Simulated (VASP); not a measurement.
# ZrOs (Cmmm) in VASP: single point with r2SCAN

Aim: the single point of ZrOs with r2SCAN.

Everything below comes from runs of VASP 6.6.1. Logs are shortened: lines on timing, memory, paths and dates and some standing lists are left out, and cuts for length are marked.

## Step 1: The cell of the first run

Symmetry: Cmmm, No. 65, orthorhombic system. The conventional cell has a = 4.522 Å, b = 4.707 Å, c = 3.263 Å, α = 90.00°, β = 90.00°, γ = 90.00°. Within 3.7 Å of Zr (site symmetry mmm) lie 8 Os at 2.79 to 2.86 Å and 6 Zr at 3.26 Å. Within 3.7 Å of Os (site symmetry mmm) lie 8 Zr at 2.79 to 2.86 Å and 6 Os at 3.26 Å.

## Step 2: Single point, r2SCAN (strain -0.0400 x Voigt [0, 0, 0, 0, 1, 0])

The input, POSCAR:

```
ZrOs
1.0
    3.2630000000      0.0000000000     -0.0652600000
    0.0000000000      3.2630000000      0.0000000000
   -0.0652600000      0.0000000000      3.2630000000
Zr Os
1 1
Direct
    0.5000000000      0.5000000000      0.5000000000
    0.0000000000      0.0000000000      0.0000000000
```

The input, INCAR.step1:

```
SYSTEM = ZrOs
PREC = Accurate
ENCUT = 520
ISMEAR = 0
SIGMA = 0.15
LREAL = .False.
LASPH = .True.
NELM = 100
NBANDS = 17
GGA = PE
ALGO = Normal
EDIFF = 1E-4
LWAVE = .True.
LCHARG = .False.
```

The input, INCAR.step2:

```
SYSTEM = ZrOs
PREC = Accurate
ENCUT = 520
EDIFF = 1E-7
ISMEAR = 0
SIGMA = 0.15
LREAL = .False.
LASPH = .True.
NELM = 100
ALGO = Normal
ISIF = 2
LWAVE = .False.
LCHARG = .False.
METAGGA = R2SCAN
LMIXTAU = .True.
NBANDS = 17
ISTART = 1
```

The input, KPOINTS:

```
Automatic mesh
0
Gamma
  14 14 14
  0 0 0
```

Potentials or basis: VASP PAW PBE potentials, release 64 (Zr_sv, Os).

Command:

```console
$ cat potpaw_PBE.64/Zr_sv/POTCAR potpaw_PBE.64/Os/POTCAR > POTCAR
$ cp INCAR.step1 INCAR
$ mpirun -np 1 vasp_std > vasp.out
$ cp INCAR.step2 INCAR
$ mpirun -np 1 vasp_std > vasp.out
```

OUTCAR:

```text
SYSTEM = ZrOs
   PREC = Accurate
   ENCUT = 520
   EDIFF = 1E-7
   ISMEAR = 0
   LREAL = .False.
   LASPH = .True.
   NELM = 100
   ISIF = 2
   METAGGA = R2SCAN
   ISTART = 1

 ion  position               nearest neighbor table
   1  0.500  0.500  0.500-   2 2.79   2 2.79   2 2.79   2 2.79   2 2.86   2 2.86   2 2.86   2 2.86

   2  0.000  0.000  0.000-   1 2.79   1 2.79   1 2.79   1 2.79   1 2.86   1 2.86   1 2.86   1 2.86

  LATTYP: Found a base centered orthorhombic cell.
 ALAT       =     4.5222872769
 B/A-ratio  =     1.0408163265
 C/A-ratio  =     0.7215375318

  Lattice vectors:

 A1 = (  -0.0652600000,   0.0000000000,   3.2630000000)
 A2 = (   3.2630000000,   0.0000000000,  -0.0652600000)
 A3 = (   0.0000000000,   3.2630000000,   0.0000000000)

Analysis of symmetry for initial positions (statically):
=====================================================================
 Subroutine PRICEL returns:
 Original cell was already a primitive cell.

 Routine SETGRP: Setting up the symmetry group for a
 base centered orthorhombic supercell.

 Subroutine GETGRP returns: Found  8 space group operations
 (whereof  8 operations were pure point group operations)
 out of a pool of  8 trial point group operations.

The static configuration has the point symmetry D_2h.

Analysis of symmetry for dynamics (positions and initial velocities):
=====================================================================
 Subroutine PRICEL returns:
 Original cell was already a primitive cell.

 Routine SETGRP: Setting up the symmetry group for a
 base centered orthorhombic supercell.

 Subroutine GETGRP returns: Found  8 space group operations
 (whereof  8 operations were pure point group operations)
 out of a pool of  8 trial point group operations.

The dynamic configuration has the point symmetry D_2h.

 Subroutine INISYM returns: Found  8 space group operations
 (whereof  8 operations are pure point group operations),
 and found     1 'primitive' translations

----------------------------------------------------------------------------------------

                                     Primitive cell

  volume of cell :      34.7278

  direct lattice vectors                    reciprocal lattice vectors
     3.263000000  0.000000000 -0.065260000     0.306589078  0.000000000  0.006131782
     0.000000000  3.263000000  0.000000000     0.000000000  0.306466442  0.000000000
    -0.065260000  0.000000000  3.263000000     0.006131782  0.000000000  0.306589078

  length of vectors
     3.263652535  3.263000000  3.263652535     0.306650389  0.306466442  0.306650389

  position of ions in fractional coordinates (direct lattice)
     0.500000000  0.500000000  0.500000000
     0.000000000  0.000000000  0.000000000

  ion indices of the primitive-cell ions
   primitive index   ion index
                 1           1
                 2           2

----------------------------------------------------------------------------------------

 KPOINTS: Automatic mesh

Automatic generation of k-mesh.
 Grid dimensions read from file:
 generate k-points for:   14   14   14

 Generating k-lattice:

  Cartesian coordinates                     Fractional coordinates (reciprocal lattice)
     0.021899220  0.000000000  0.000437984     0.071428571  0.000000000  0.000000000
     0.000000000  0.021890460  0.000000000     0.000000000  0.071428571  0.000000000
     0.000437984  0.000000000  0.021899220     0.000000000  0.000000000  0.071428571

  Length of vectors
     0.021903599  0.021890460  0.021903599

  Shift w.r.t. Gamma in fractional coordinates (k-lattice)
     0.000000000  0.000000000  0.000000000

 Subroutine IBZKPT returns following result:
 ===========================================

 Found    456 irreducible k-points:

 Following reciprocal coordinates:
            Coordinates               Weight
  0.000000  0.000000  0.000000      1.000000
  0.071429  0.000000  0.000000      4.000000
  0.142857  0.000000  0.000000      4.000000
  0.214286  0.000000  0.000000      4.000000
  0.285714  0.000000  0.000000      4.000000
  0.357143  0.000000  0.000000      4.000000
[... 16 lines left out ...]
  0.428571  0.142857  0.000000      8.000000
  0.500000  0.142857  0.000000      4.000000
 [... further k-points ...]
   k-points           NKPTS =    456   k-points in BZ     NKDIM =    456   number of bands    NBANDS=     17
   number of dos      NEDOS =    301   number of ions     NIONS =      2
   total plane-waves  NPLWV =  13824
   dimension x,y,z NGX =    24 NGY =   24 NGZ =   24
   dimension x,y,z NGXF=    48 NGYF=   48 NGZF=   48
   ions per type =               1   1
   NGX,Y,Z   is equivalent  to a cutoff of  12.23, 12.23, 12.23 a.u.
   NGXF,Y,Z  is equivalent  to a cutoff of  24.45, 24.46, 24.45 a.u.
 SYSTEM =  ZrOs
   PREC   = accura    normal or accurate (medium, high low for compatibility)
   ISTART =      1    job   : 0-new  1-cont  2-samecut
   ICHARG =      0    charge: 1-file 2-atom 10-const
   ISPIN  =      1    spin polarized calculation?
   LNONCOLLINEAR =      F non collinear calculations
   LSORBIT =      F    spin-orbit coupling
   LASPH  =      T    aspherical Exc in radial PAW
   ENCUT  =  520.0 eV  38.22 Ry    6.18 a.u.   6.07  6.07  6.07*2*pi/ulx,y,z
   NELM   =    100;   NELMIN=  2; NELMDL=  0     # of ELM steps
   EDIFF  = 0.1E-06   stopping-criterion for ELM
   LREAL  =      F    real-space projection
   EDIFFG = 0.1E-05   stopping-criterion for IOM
   NSW    =      0    number of steps for IOM
   IBRION =     -1    ionic relax: 0-MD 1-quasi-New 2-CG
   NFREE  =      0    steps in history (QN), initial steepest desc. (CG)
   ISIF   =      2    stress and relaxation
   ISYM   =      2    0-nonsym 1-usesym 2-fastsym
   POTIM  = 0.5000    time-step for ionic-motion
   TEBEG  =    0.0;   TEEND  =   0.0 temperature during run
   PSTRESS=    0.0 pullay stress
   NELECT =      20.0000    total number of electrons
   NUPDOWN=      -1.0000    fix difference up-down
   EMIN   =  10.00;   EMAX   =-10.00  energy-range for DOS
   EFERMI =   0.00;   METHOD = LEGACY
   ISMEAR =     0;   SIGMA  =   0.15  broadening in eV -4-tet -1-fermi 0-gaus
   EFERMI_NEDOS =   21; number of points for ismear=-14 and -15
   IALGO  =     38    algorithm
   IMIX   =      4    mixing-type and parameters
     AMIX     =   0.40;   BMIX     =  1.00
     AMIX_MAG =   1.60;   BMIX_MAG =  1.00
  volume/ion in A,a.u.               =      17.36       117.18
  Fermi-wavevector in a.u.,A,eV,Ry     =   1.362048  2.573897 25.241176  1.855174
  Thomas-Fermi vector in A             =   2.488571
   LORBIT       =      0    0 simple, 1 ext, 2 COOP (PROOUT), +10 PAW based schemes
   METAGGA = R2SCAN    functional components
   LHFCALC =     F    Hartree Fock is set to
   AEXX    =    0.0000 exact exchange contribution
   IVDW    =     0    specifies the selected vdW correction
   LEPSILON=     F    determine dielectric tensor
   LRPA    =     F    only Hartree local field effects (RPA)
 non-spin polarized calculation
 Gauss-broadening in eV      SIGMA  =   0.15
  energy-cutoff  :      520.00
  volume of cell :       34.73
 maximum number of plane-waves:       957
   NGX = 13   NGY = 13   NGZ = 13

 number of electron      20.0000000 magnetization

 Free energy of the ion-electron system (eV)
  ---------------------------------------------------
  ext. energy  EPLUGINS =         0.00000000
  ---------------------------------------------------
  free energy    TOTEN  =       -77.06723726 eV

  energy without entropy =      -77.06350215  energy(sigma->0) =      -77.06536971

 E-fermi :   9.8191     XC(G=0): -13.7116

 val. band max:        9.8131434466   @ k =   0.0714   0.3571   0.0000
 cond. band min:       9.8287303238   @ k =   0.5000   0.0714   0.3571
 fundamental gap:      0.0155868772
 Fermi energy:         9.8191488628

 k-point     1 :       0.0000    0.0000    0.0000
  band No.  band energies     occupation
      1     -40.7170      2.00000
      2     -17.8806      2.00000
      3     -17.8659      2.00000
      4     -17.8509      2.00000
      5       1.3856      2.00000
      6       4.4270      2.00000
[... 9 lines left out ...]
     16      18.0132      0.00000
     17      18.2189      0.00000

 k-point     2 :       0.0714    0.0000    0.0000
  band No.  band energies     occupation
      1     -40.7145      2.00000
      2     -17.8999      2.00000
      3     -17.8650      2.00000
      4     -17.8585      2.00000
      5       1.5029      2.00000
      6       4.4855      2.00000
[... 9 lines left out ...]
     16      17.8590      0.00000
     17      18.8555      0.00000

 k-point     3 :       0.1429    0.0000    0.0000
  band No.  band energies     occupation
      1     -40.7078      2.00000
      2     -17.9733      2.00000
      3     -17.8622      2.00000
      4     -17.8601      2.00000
      5       1.8458      2.00000
      6       4.6498      2.00000
[... 9 lines left out ...]
     16      17.0257      0.00000
     17      20.1359      0.00000

 k-point     4 :       0.2143    0.0000    0.0000
  band No.  band energies     occupation
      1     -40.6980      2.00000
      2     -18.0826      2.00000
      3     -17.8582      2.00000
      4     -17.8573      2.00000
      5       2.3866      2.00000
      6       4.9148      2.00000
[... 9 lines left out ...]
     16      16.0707      0.00000
     17      21.6867      0.00000

 k-point     5 :       0.2857    0.0000    0.0000
  band No.  band energies     occupation
      1     -40.6870      2.00000
      2     -18.2023      2.00000
      3     -17.8538      2.00000
      4     -17.8533      2.00000
      5       3.0771      2.00000
      6       5.2651      2.00000
[... 9 lines left out ...]
     16      15.4559      0.00000
     17      23.3681      0.00000

 k-point     6 :       0.3571    0.0000    0.0000
  band No.  band energies     occupation
      1     -40.6772      2.00000
      2     -18.3082      2.00000
      3     -17.8498      2.00000
      4     -17.8496      2.00000
      5       3.8373      2.00000
      6       5.6665      2.00000
[... 9 lines left out ...]
     16      15.4219      0.00000
     17      25.0772      0.00000

 k-point     7 :       0.4286    0.0000    0.0000
  band No.  band energies     occupation
      1     -40.6703      2.00000
      2     -18.3804      2.00000
      3     -17.8471      2.00000
      4     -17.8470      2.00000
      5       4.5197      2.00000
      6       6.0371      2.00000
[... 9 lines left out ...]
     16      15.6803      0.00000
     17      24.5060      0.00000

 k-point     8 :       0.5000    0.0000    0.0000
  band No.  band energies     occupation
      1     -40.6679      2.00000
      2     -18.4060      2.00000
      3     -17.8461      2.00000
      4     -17.8461      2.00000
      5       4.8314      2.00000
      6       6.1225      2.00000
[... 9 lines left out ...]
     16      15.8262      0.00000
     17      24.0703      0.00000
[... 203 lines left out ...]
      1     -40.6990      2.00000
      2     -17.9811      2.00000
      3     -17.9487      2.00000
      4     -17.8546      2.00000
      5       2.2617      2.00000
      6       4.8988      2.00000
[... 9 lines left out ...]
     16      17.9546      0.00000
     17      19.4632      0.00000

 k-point    20 :       0.2143    0.1429    0.0000
  band No.  band energies     occupation
      1     -40.6897      2.00000
      2     -18.0742      2.00000
      3     -17.9524      2.00000
      4     -17.8504      2.00000
      5       2.7425      2.00000
      6       5.1214      2.00000
[... 9 lines left out ...]
     16      17.2248      0.00000
     17      20.3679      0.00000

 k-point    21 :       0.2857    0.1429    0.0000
  band No.  band energies     occupation
      1     -40.6793      2.00000
      2     -18.1877      2.00000
      3     -17.9450      2.00000
      4     -17.8449      2.00000
      5       3.3401      2.00000
      6       5.3890      2.00000
[... 9 lines left out ...]
     16      16.3071      0.00000
     17      21.6010      0.00000

 k-point    22 :       0.3571    0.1429    0.0000
  band No.  band energies     occupation
      1     -40.6700      2.00000
      2     -18.2889      2.00000
      3     -17.9377      2.00000
      4     -17.8396      2.00000
      5       3.9729      2.00000
      6       5.6510      2.00000
[... 9 lines left out ...]
     16      15.8047      0.00000
     17      22.6772      0.00000

 k-point    23 :       0.4286    0.1429    0.0000
  band No.  band energies     occupation
      1     -40.6635      2.00000
      2     -18.3581      2.00000
      3     -17.9325      2.00000
      4     -17.8360      2.00000
      5       4.5178      2.00000
      6       5.8020      2.00000
[... 9 lines left out ...]
     16      15.7652      0.00000
     17      23.2768      0.00000

 k-point    24 :       0.5000    0.1429    0.0000
  band No.  band energies     occupation
      1     -40.6612      2.00000
      2     -18.3827      2.00000
      3     -17.9307      2.00000
      4     -17.8347      2.00000
      5       4.7618      2.00000
      6       5.8100      2.00000
[... 9 lines left out ...]
     16      15.8219      0.00000
     17      23.3250      0.00000

 [... further k-points ...]
[... 5 lines left out ...]
  --------------------------------------------------------------------------------------
  -------------------------------------------------------------------------------------
  Total        0.5150925      0.5416817      0.5150925      0.0000000      0.0000000      0.8786755
  in kB       23.7639360     24.9906342     23.7639360      0.0000000      0.0000000     40.5379353
  external PRESSURE =      24.1728354 kB  Pullay stress =       0.0000000 kB

 VOLUME and BASIS-vectors are now :
 -----------------------------------------------------------------------------
  energy-cutoff  :      520.00
  volume of cell :       34.73
      direct lattice vectors                 reciprocal lattice vectors
     3.263000000  0.000000000 -0.065260000     0.306589078  0.000000000  0.006131782
     0.000000000  3.263000000  0.000000000     0.000000000  0.306466442  0.000000000
    -0.065260000  0.000000000  3.263000000     0.006131782  0.000000000  0.306589078

 POSITION                                       TOTAL-FORCE (eV/Angst)
 -----------------------------------------------------------------------------------
      1.59887      1.63150      1.59887         0.000000      0.000000     -0.000000
      0.00000      0.00000      0.00000        -0.000000      0.000000      0.000000
 -----------------------------------------------------------------------------------
    total drift:                                0.000000     -0.000000     -0.000000

  FREE ENERGIE OF THE ION-ELECTRON SYSTEM (eV)
  ---------------------------------------------------
  free  energy   TOTEN  =       -77.0672372642 eV

  energy  without entropy=      -77.0635021506  energy(sigma->0) =      -77.06536971
```

Wall time 13 min (1 thread of Oxide Virtual Turin-like, shared host); peak memory 0.35 GiB.

What came out:

```yaml
Free_energy: -77.0672 eV
Pressure: 2.4 GPa
Band_gap_on_the_k_mesh: zero (band 10 reaches 10.57 eV, above the bottom of band 11 at 8.95 eV)
```

Levels at points of the mesh, in eV from the Fermi level:
| k point | band 6 | band 7 | band 8 | band 9 | band 10 | band 11 | band 12 | band 13 | band 14 | band 15 |
| --- | --- | --- | --- | --- | --- | --- | --- | --- | --- | --- |
| (0.00, 0.00, 0.00) | -5.39 | -5.37 | -2.01 | -1.78 | -1.50 | 2.40 | 2.43 | 5.12 | 5.39 | 5.71 |
| (0.50, 0.00, 0.00) | -3.70 | -3.61 | -1.90 | -1.89 | -1.05 | -0.86 | 1.06 | 1.08 | 1.18 | 3.59 |
| (0.00, 0.50, 0.00) | -3.69 | -3.61 | -1.92 | -1.87 | -1.02 | -0.87 | 1.00 | 1.12 | 1.18 | 3.57 |
| (0.50, 0.50, 0.00) | -5.25 | -3.55 | -3.55 | 0.66 | 0.74 | 1.11 | 1.11 | 2.99 | 5.35 | 5.75 |
| (0.50, 0.00, 0.50) | -5.26 | -3.65 | -3.45 | 0.64 | 0.72 | 0.79 | 1.44 | 3.02 | 5.37 | 5.58 |
| (0.50, 0.50, 0.50) | -3.18 | -3.07 | -2.42 | -2.28 | -2.15 | 0.76 | 0.77 | 4.15 | 5.52 | 5.53 |

Caveat: the cell differs from its parent crystal (strain -0.0400 x Voigt [0, 0, 0, 0, 1, 0]); the PAW data sets were made with another functional, which shifts forces and pressure a little; spin-orbit coupling is left out, which moves the levels of the heavy elements.
